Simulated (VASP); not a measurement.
# ZrSiRu (P1) in VASP: notebook, part 2 of 2

VASP 6.6.1.

### 3 Single point, PBE

Input file INCAR:

```
SYSTEM = ZrSiRu
PREC     = Accurate       ! precision mode
ENCUT    = 520            ! plane-wave cutoff, eV
EDIFF    = 1E-7           ! SCF threshold, eV
ISMEAR   = 0              ! smearing method
SIGMA    = 0.1            ! smearing width, eV
LREAL    = .FALSE.        ! projectors in reciprocal space
LASPH    = .TRUE.         ! aspherical terms in the spheres
NELM     = 100            ! most SCF steps
ALGO     = Fast           ! electronic algorithm
ISIF     = 2              ! what is computed and relaxed
LWAVE    = .FALSE.        ! write WAVECAR
LCHARG   = .FALSE.        ! write CHGCAR
GGA      = PE             ! functional
NBANDS   = 55             ! bands
```

Input file KPOINTS:

```
Automatic mesh
0
G
  3 3 4
  0 0 0
```

Input file POSCAR:

```
ZrSiRu
1.0
    3.3172098900      5.7455760600      0.0000000000
   -3.3172100000      5.7455761300      0.0000000000
    0.0000000000      0.0000000000      3.6445740000
Ru Zr Si
3 3 3
Direct
    0.2519554444      0.7743411156     -0.0152635123
    0.7513280355      0.0048286934      0.0317979550
   -0.0202081390      0.2584754542      0.0080135566
    0.5986461739      0.4125180524      0.5290739055
    0.4298487973     -0.0075510198      0.5670731339
    0.0346938977      0.5827641121      0.5007229926
    0.0065540996      0.0105077230      0.5191243202
    0.3367759679      0.3285268559      0.0233827054
    0.6844791970      0.6666847024      0.0423761460
```

Potentials or basis: VASP PAW PBE potentials, release 64 (Ru_pv, Zr_sv, Si).

Command:

```
$ cat potpaw_PBE.64/Ru_pv/POTCAR potpaw_PBE.64/Zr_sv/POTCAR potpaw_PBE.64/Si/POTCAR > POTCAR
$ mpirun -np 1 vasp_std > vasp.out
```

OUTCAR:

```text
SYSTEM = ZrSiRu
   PREC = Accurate
   ENCUT = 520
   EDIFF = 1E-7
   ISMEAR = 0
   LREAL = .FALSE.
   LASPH = .TRUE.
   NELM = 100
   ISIF = 2
   GGA = PE

 ion  position               nearest neighbor table
   1  0.252  0.774  0.985-   7 2.33   7 2.52   9 2.60   8 2.72   5 2.74   3 2.79   4 2.88   2 2.88
                             6 2.94   6 3.01   4 3.08   5 3.11
   2  0.751  0.005  0.032-   7 2.47   9 2.50   8 2.50   7 2.53   5 2.76   3 2.77   1 2.88   5 2.92
                             4 2.98   4 2.99   6 3.01   6 3.14
   3  0.980  0.258  0.008-   7 2.37   9 2.43   7 2.43   8 2.63   2 2.77   1 2.79   4 2.81   4 2.91
                             6 2.96   6 2.99   5 3.06   5 3.30
   4  0.599  0.413  0.529-   7 2.69   9 2.70   8 2.75   9 2.76   8 2.77   3 2.81   1 2.88   3 2.91
                             2 2.98   2 2.99   1 3.08   6 3.33   5 3.43   5 3.49   6 3.59
   5  0.430  0.992  0.567-   8 2.60   9 2.62   1 2.74   9 2.74   7 2.76   2 2.76   8 2.81   2 2.92
                             3 3.06   1 3.11   3 3.30   4 3.43   6 3.46   4 3.49   6 3.56
   6  0.035  0.583  0.501-   8 2.55   8 2.67   9 2.68   7 2.75   9 2.88   1 2.94   3 2.96   3 2.99
                             2 3.01   1 3.01   2 3.14   4 3.33   5 3.46   5 3.56   4 3.59
   7  0.007  0.011  0.519-   1 2.33   3 2.37   3 2.43   2 2.47   1 2.52   2 2.53   4 2.69   6 2.75
                             5 2.76
   8  0.337  0.329  0.023-   2 2.50   6 2.55   5 2.60   3 2.63   6 2.67   1 2.72   4 2.75   4 2.77
                             5 2.81
   9  0.684  0.667  0.042-   3 2.43   2 2.50   1 2.60   5 2.62   6 2.68   4 2.70   5 2.74   4 2.76
                             6 2.88

  LATTYP: Found a hexagonal cell.
 ALAT       =     6.6344198880
 C/A-ratio  =     0.5493432827

  Lattice vectors:

 A1 = (   3.3172100000,  -5.7455761300,   0.0000000000)
 A2 = (   3.3172098900,   5.7455760600,   0.0000000000)
 A3 = (   0.0000000000,   0.0000000000,   3.6445740000)

Analysis of symmetry for initial positions (statically):
=====================================================================
 Subroutine PRICEL returns:
 Original cell was already a primitive cell.

 Routine SETGRP: Setting up the symmetry group for a
 hexagonal supercell.

 Subroutine GETGRP returns: Found  1 space group operations
 (whereof  1 operations were pure point group operations)
 out of a pool of 24 trial point group operations.

The static configuration has the point symmetry C_1 .

Analysis of symmetry for dynamics (positions and initial velocities):
=====================================================================
 Subroutine PRICEL returns:
 Original cell was already a primitive cell.

 Routine SETGRP: Setting up the symmetry group for a
 hexagonal supercell.

 Subroutine GETGRP returns: Found  1 space group operations
 (whereof  1 operations were pure point group operations)
 out of a pool of 24 trial point group operations.

The dynamic configuration has the point symmetry C_1 .

 Subroutine INISYM returns: Found  1 space group operations
 (whereof  1 operations are pure point group operations),
 and found     1 'primitive' translations

----------------------------------------------------------------------------------------

                                     Primitive cell

  volume of cell :     138.9259

  direct lattice vectors                    reciprocal lattice vectors
     3.317209890  5.745576060  0.000000000     0.150729080  0.087023477  0.000000000
[... 80 lines left out ...]
   dimension x,y,z NGXF=   100 NGYF=  100 NGZF=   56
   ions per type =               3   3   3
   NGX,Y,Z   is equivalent  to a cutoff of  12.53, 12.53, 12.77 a.u.
   NGXF,Y,Z  is equivalent  to a cutoff of  25.06, 25.06, 25.54 a.u.
 SYSTEM =  ZrSiRu
   PREC   = accura    normal or accurate (medium, high low for compatibility)
   ISTART =      0    job   : 0-new  1-cont  2-samecut
   ICHARG =      2    charge: 1-file 2-atom 10-const
   ISPIN  =      1    spin polarized calculation?
   LNONCOLLINEAR =      F non collinear calculations
   LSORBIT =      F    spin-orbit coupling
   LASPH  =      T    aspherical Exc in radial PAW
   ENCUT  =  520.0 eV  38.22 Ry    6.18 a.u.  12.34 12.34  6.78*2*pi/ulx,y,z
   NELM   =    100;   NELMIN=  2; NELMDL= -5     # of ELM steps
   EDIFF  = 0.1E-06   stopping-criterion for ELM
   LREAL  =      F    real-space projection
   EDIFFG = 0.1E-05   stopping-criterion for IOM
   NSW    =      0    number of steps for IOM
   IBRION =     -1    ionic relax: 0-MD 1-quasi-New 2-CG
   NFREE  =      0    steps in history (QN), initial steepest desc. (CG)
   ISIF   =      2    stress and relaxation
   ISYM   =      2    0-nonsym 1-usesym 2-fastsym
   POTIM  = 0.5000    time-step for ionic-motion
   TEBEG  =    0.0;   TEEND  =   0.0 temperature during run
   PSTRESS=    0.0 pullay stress
   NELECT =      90.0000    total number of electrons
   NUPDOWN=      -1.0000    fix difference up-down
   EMIN   =  10.00;   EMAX   =-10.00  energy-range for DOS
   EFERMI =   0.00;   METHOD = LEGACY
   ISMEAR =     0;   SIGMA  =   0.10  broadening in eV -4-tet -1-fermi 0-gaus
   EFERMI_NEDOS =   21; number of points for ismear=-14 and -15
   IALGO  =     68    algorithm
   IMIX   =      4    mixing-type and parameters
     AMIX     =   0.40;   BMIX     =  1.00
     AMIX_MAG =   1.60;   BMIX_MAG =  1.00
  volume/ion in A,a.u.               =      15.44       104.17
  Fermi-wavevector in a.u.,A,eV,Ry     =   1.416537  2.676867 27.301135  2.006577
  Thomas-Fermi vector in A             =   2.537861
   LORBIT       =      0    0 simple, 1 ext, 2 COOP (PROOUT), +10 PAW based schemes
   GGA     = PE    functional components
   LHFCALC =     F    Hartree Fock is set to
   AEXX    =    0.0000 exact exchange contribution
   IVDW    =     0    specifies the selected vdW correction
   LEPSILON=     F    determine dielectric tensor
   LRPA    =     F    only Hartree local field effects (RPA)
 non-spin polarized calculation
 RMM-DIIS sequential band-by-band and
 Gauss-broadening in eV      SIGMA  =   0.10
  energy-cutoff  :      520.00
  volume of cell :      138.93
 maximum number of plane-waves:      3758
 NGX is ok and might be reduce to    50
   NGX = 25   NGY = 25   NGZ = 13

 number of electron      90.0000002 magnetization

 Free energy of the ion-electron system (eV)
  ---------------------------------------------------
  ext. energy  EPLUGINS =         0.00000000
  ---------------------------------------------------
  free energy    TOTEN  =       -77.23196690 eV

  energy without entropy =      -77.20891839  energy(sigma->0) =      -77.22044265

 E-fermi :  11.4581     XC(G=0): -12.4231

 val. band max:       11.4229826311   @ k =   0.0000   0.0000   0.0000
 cond. band min:      11.4913061342   @ k =   0.3333  -0.0000   0.2500
 fundamental gap:      0.0683235031
 Fermi energy:        11.4581462812

 k-point     1 :       0.0000    0.0000    0.0000
  band No.  band energies     occupation
      1     -37.3454      2.00000
      2     -37.2677      2.00000
      3     -37.2416      2.00000
      4     -31.4315      2.00000
      5     -31.2724      2.00000
      6     -31.2350      2.00000
[... 1091 lines left out ...]
     54      14.1995      0.00000
     55      14.9598      0.00000

------------------------ aborting loop because EDIFF is reached ----------------------------------------

  FORCE on cell =-STRESS in cart. coord.  units (eV):
  Direction    XX          YY          ZZ          XY          YZ          ZX
  --------------------------------------------------------------------------------------
  -------------------------------------------------------------------------------------
  Total       11.5410614      6.6047237      8.3018488     -1.2251342      1.1192370      0.3175806
  in kB      133.0984585     76.1696442     95.7419111    -14.1289847     12.9077140      3.6625305
  external PRESSURE =     101.6700046 kB  Pullay stress =       0.0000000 kB

 VOLUME and BASIS-vectors are now :
 -----------------------------------------------------------------------------
  energy-cutoff  :      520.00
  volume of cell :      138.93
      direct lattice vectors                 reciprocal lattice vectors
     3.317209890  5.745576060  0.000000000     0.150729080  0.087023477  0.000000000
    -3.317210000  5.745576130  0.000000000    -0.150729078  0.087023474  0.000000000
     0.000000000  0.000000000  3.644574000     0.000000000  0.000000000  0.274380490

 POSITION                                       TOTAL-FORCE (eV/Angst)
 -----------------------------------------------------------------------------------
     -1.73286      5.89666      3.58894         0.761112     -1.279554      1.418507
      2.47629      4.34456      0.11589         0.728726      0.752872     -0.184671
      2.39276      7.11456      0.02921         1.415082      1.495868      0.461630
      0.61743      5.80972      1.92825        -0.759352     -0.116757     -0.099211
     -1.86626      8.17192      2.06674        -0.341955      0.142158     -1.765673
     -1.81806      3.54765      1.82492        -1.812739     -0.845132      1.107113
     -0.01311      0.09803      1.89199        -0.034179     -0.573133     -0.903329
      0.02736      3.82255      0.08522         0.293975      0.605542      0.194344
      0.05903      7.76322      0.15444        -0.250670     -0.181865     -0.228710
 -----------------------------------------------------------------------------------
    total drift:                                0.000927      0.000625      0.000527

  FREE ENERGIE OF THE ION-ELECTRON SYSTEM (eV)
  ---------------------------------------------------
  free  energy   TOTEN  =       -77.2319669022 eV

  energy  without entropy=      -77.2089183919  energy(sigma->0) =      -77.22044265
```

Run time: 5.3 min. Hardware: 1 thread of Intel Xeon Platinum 8259CL at 2.50GHz (Skylake/Cascade Lake), shared host; peak memory 0.32 GiB.

Results:

* Free energy: -77.2320 eV
* Pressure: 10.2 GPa
* Largest force: 2.286 eV/Å
* Band gap on the k mesh: none (metal or under the smearing width)

Forces on the atoms (eV/Å):
```
Ru   0.761 -1.280  1.419
Ru   0.729  0.753 -0.185
Ru   1.415  1.496  0.462
Zr  -0.759 -0.117 -0.099
Zr  -0.342  0.142 -1.766
Zr  -1.813 -0.845  1.107
Si  -0.034 -0.573 -0.903
Si   0.294  0.606  0.194
Si  -0.251 -0.182 -0.229
```

Caveat: the k mesh is coarse (spacing up to 0.43 Å⁻¹), so the values aren't converged; forces of over 1 eV/Å show positions far from the minimum, so gaps and moduli don't describe the material at rest.

### 4 Single point, PBE

Input file INCAR:

```
SYSTEM = ZrSiRu
ALGO = Fast
EDIFF = 1E-6
ENCUT = 520
GGA = PE
ISIF = 2
ISMEAR = 0
LASPH = .True.
LCHARG = .False.
LREAL = .False.
LWAVE = .False.
NBANDS = 55
NELM = 100
PREC = Accurate
SIGMA = 0.1
```

Input file KPOINTS:

```
k-points
0
Gamma
  3 3 4
  0 0 0
```

Input file POSCAR:

```
ZrSiRu
1.0
    3.3172098900      5.7455760600      0.0000000000
   -3.3172100000      5.7455761300      0.0000000000
    0.0000000000      0.0000000000      3.6445740000
Ru Zr Si
3 3 3
Direct
    0.2458401215      0.7719147363      0.0068649999
    0.7501785010     -0.0070566703      0.0371604473
    0.0135915563      0.2578106436      0.0446277123
    0.6071981023      0.4122737331      0.5553060522
    0.4236460728      0.0183256238      0.5480689924
    0.0315744559      0.5931566278      0.5158709907
    0.0044085577      0.0156764604      0.5204399746
    0.3539595247      0.3394729414      0.0787375973
    0.6767684640      0.6729188209      0.0577944089
```

Potentials or basis: VASP PAW PBE potentials, release 64 (Ru_pv, Zr_sv, Si).

Command:

```
$ cat potpaw_PBE.64/Ru_pv/POTCAR potpaw_PBE.64/Zr_sv/POTCAR potpaw_PBE.64/Si/POTCAR > POTCAR
$ mpirun -np 1 vasp_std > vasp.out
```

OUTCAR:

```text
SYSTEM = ZrSiRu
   EDIFF = 1E-6
   ENCUT = 520
   GGA = PE
   ISIF = 2
   ISMEAR = 0
   LASPH = .True.
   LREAL = .False.
   NELM = 100
   PREC = Accurate

 ion  position               nearest neighbor table
   1  0.246  0.772  0.007-   7 2.39   7 2.47   8 2.60   9 2.60   3 2.80   2 2.86   6 2.88   4 2.90
                             6 2.92   5 2.96   4 3.12   5 3.14
   2  0.750  0.993  0.037-   9 2.41   8 2.48   7 2.49   7 2.58   5 2.74   5 2.80   1 2.86   6 2.93
                             4 3.01   6 3.03   3 3.04   4 3.09
   3  0.014  0.258  0.045-   7 2.39   7 2.52   9 2.53   8 2.58   1 2.80   6 2.86   4 2.96   5 2.98
                             6 2.99   5 2.99   4 3.00   2 3.04
   4  0.607  0.412  0.555-   8 2.62   7 2.64   9 2.70   9 2.71   8 2.74   1 2.90   3 2.96   3 3.00
                             2 3.01   2 3.09   1 3.12   6 3.39   5 3.39   5 3.57   6 3.57
   5  0.424  0.018  0.548-   8 2.59   9 2.72   8 2.74   2 2.74   9 2.77   7 2.79   2 2.80   1 2.96
                             3 2.98   3 2.99   1 3.14   6 3.38   4 3.39   4 3.57   6 3.59
   6  0.032  0.593  0.516-   8 2.52   9 2.71   7 2.72   8 2.83   3 2.86   1 2.88   9 2.91   1 2.92
                             2 2.93   3 2.99   2 3.03   5 3.38   4 3.39   4 3.57   5 3.59
   7  0.004  0.016  0.520-   3 2.39   1 2.39   1 2.47   2 2.49   3 2.52   2 2.58   4 2.64   6 2.72
[... 1307 lines left out ...]
     54      14.1740      0.00000
     55      14.9899      0.00000

------------------------ aborting loop because EDIFF is reached ----------------------------------------

  FORCE on cell =-STRESS in cart. coord.  units (eV):
  Direction    XX          YY          ZZ          XY          YZ          ZX
  --------------------------------------------------------------------------------------
  -------------------------------------------------------------------------------------
  Total       10.7849574      6.9258034      6.6940417     -1.6307312     -0.1396578     -0.5353960
  in kB      124.3786125     79.8725283     77.1997129    -18.8065726     -1.6106174     -6.1745081
  external PRESSURE =      93.8169512 kB  Pullay stress =       0.0000000 kB

 VOLUME and BASIS-vectors are now :
 -----------------------------------------------------------------------------
  energy-cutoff  :      520.00
  volume of cell :      138.93
      direct lattice vectors                 reciprocal lattice vectors
     3.317209890  5.745576060  0.000000000     0.150729080  0.087023477  0.000000000
    -3.317210000  5.745576130  0.000000000    -0.150729078  0.087023474  0.000000000
     0.000000000  0.000000000  3.644574000     0.000000000  0.000000000  0.274380490

 POSITION                                       TOTAL-FORCE (eV/Angst)
 -----------------------------------------------------------------------------------
     -1.74510      5.84759      0.02502         0.852487     -0.055176      0.681835
     -0.80530     10.01524      0.13543         0.194180      3.033538     -0.198667
     -0.81013      1.55936      0.16265         0.065195     -0.765398     -0.568853
      0.64660      5.85745      2.02385        -0.963047      0.395233      0.108277
      1.34453      2.53938      1.99748         0.602231     -1.126578      0.492300
     -1.86289      3.58944      1.88013        -1.054437     -1.091088      1.627150
     -0.03738      0.11540      1.89678         0.411619     -0.060255      0.334325
      0.04806      3.98417      0.28696        -0.167270     -0.010119     -1.957202
      0.01277      7.75473      0.21064         0.059042     -0.320157     -0.519166
 -----------------------------------------------------------------------------------
    total drift:                                0.000551      0.001271     -0.000087

  FREE ENERGIE OF THE ION-ELECTRON SYSTEM (eV)
  ---------------------------------------------------
  free  energy   TOTEN  =       -77.2485619009 eV

  energy  without entropy=      -77.2320749118  energy(sigma->0) =      -77.24031841
```

It took 4.3 min on 1 thread of Intel Xeon Platinum 8259CL at 2.50GHz (Skylake/Cascade Lake), shared host; peak memory 0.32 GiB.

Results:

| Item | Value |
| --- | --- |
| Free energy | -77.2486 eV |
| Pressure | 9.4 GPa |
| Largest force | 3.046 eV/Å |
| Band gap on the k mesh | none (metal or under the smearing width) |

Forces on the atoms (eV/Å):
```
Ru   0.852 -0.055  0.682
Ru   0.194  3.034 -0.199
Ru   0.065 -0.765 -0.569
Zr  -0.963  0.395  0.108
Zr   0.602 -1.127  0.492
Zr  -1.054 -1.091  1.627
Si   0.412 -0.060  0.334
Si  -0.167 -0.010 -1.957
Si   0.059 -0.320 -0.519
```

Stress tensor (GPa, compression positive):
```
12.44 -1.88 -0.62
-1.88  7.99 -0.16
-0.62 -0.16  7.72
```

Caveat: the k mesh is coarse (spacing up to 0.43 Å⁻¹), so the values aren't converged; forces of over 1 eV/Å show positions far from the minimum, so gaps and moduli don't describe the material at rest.
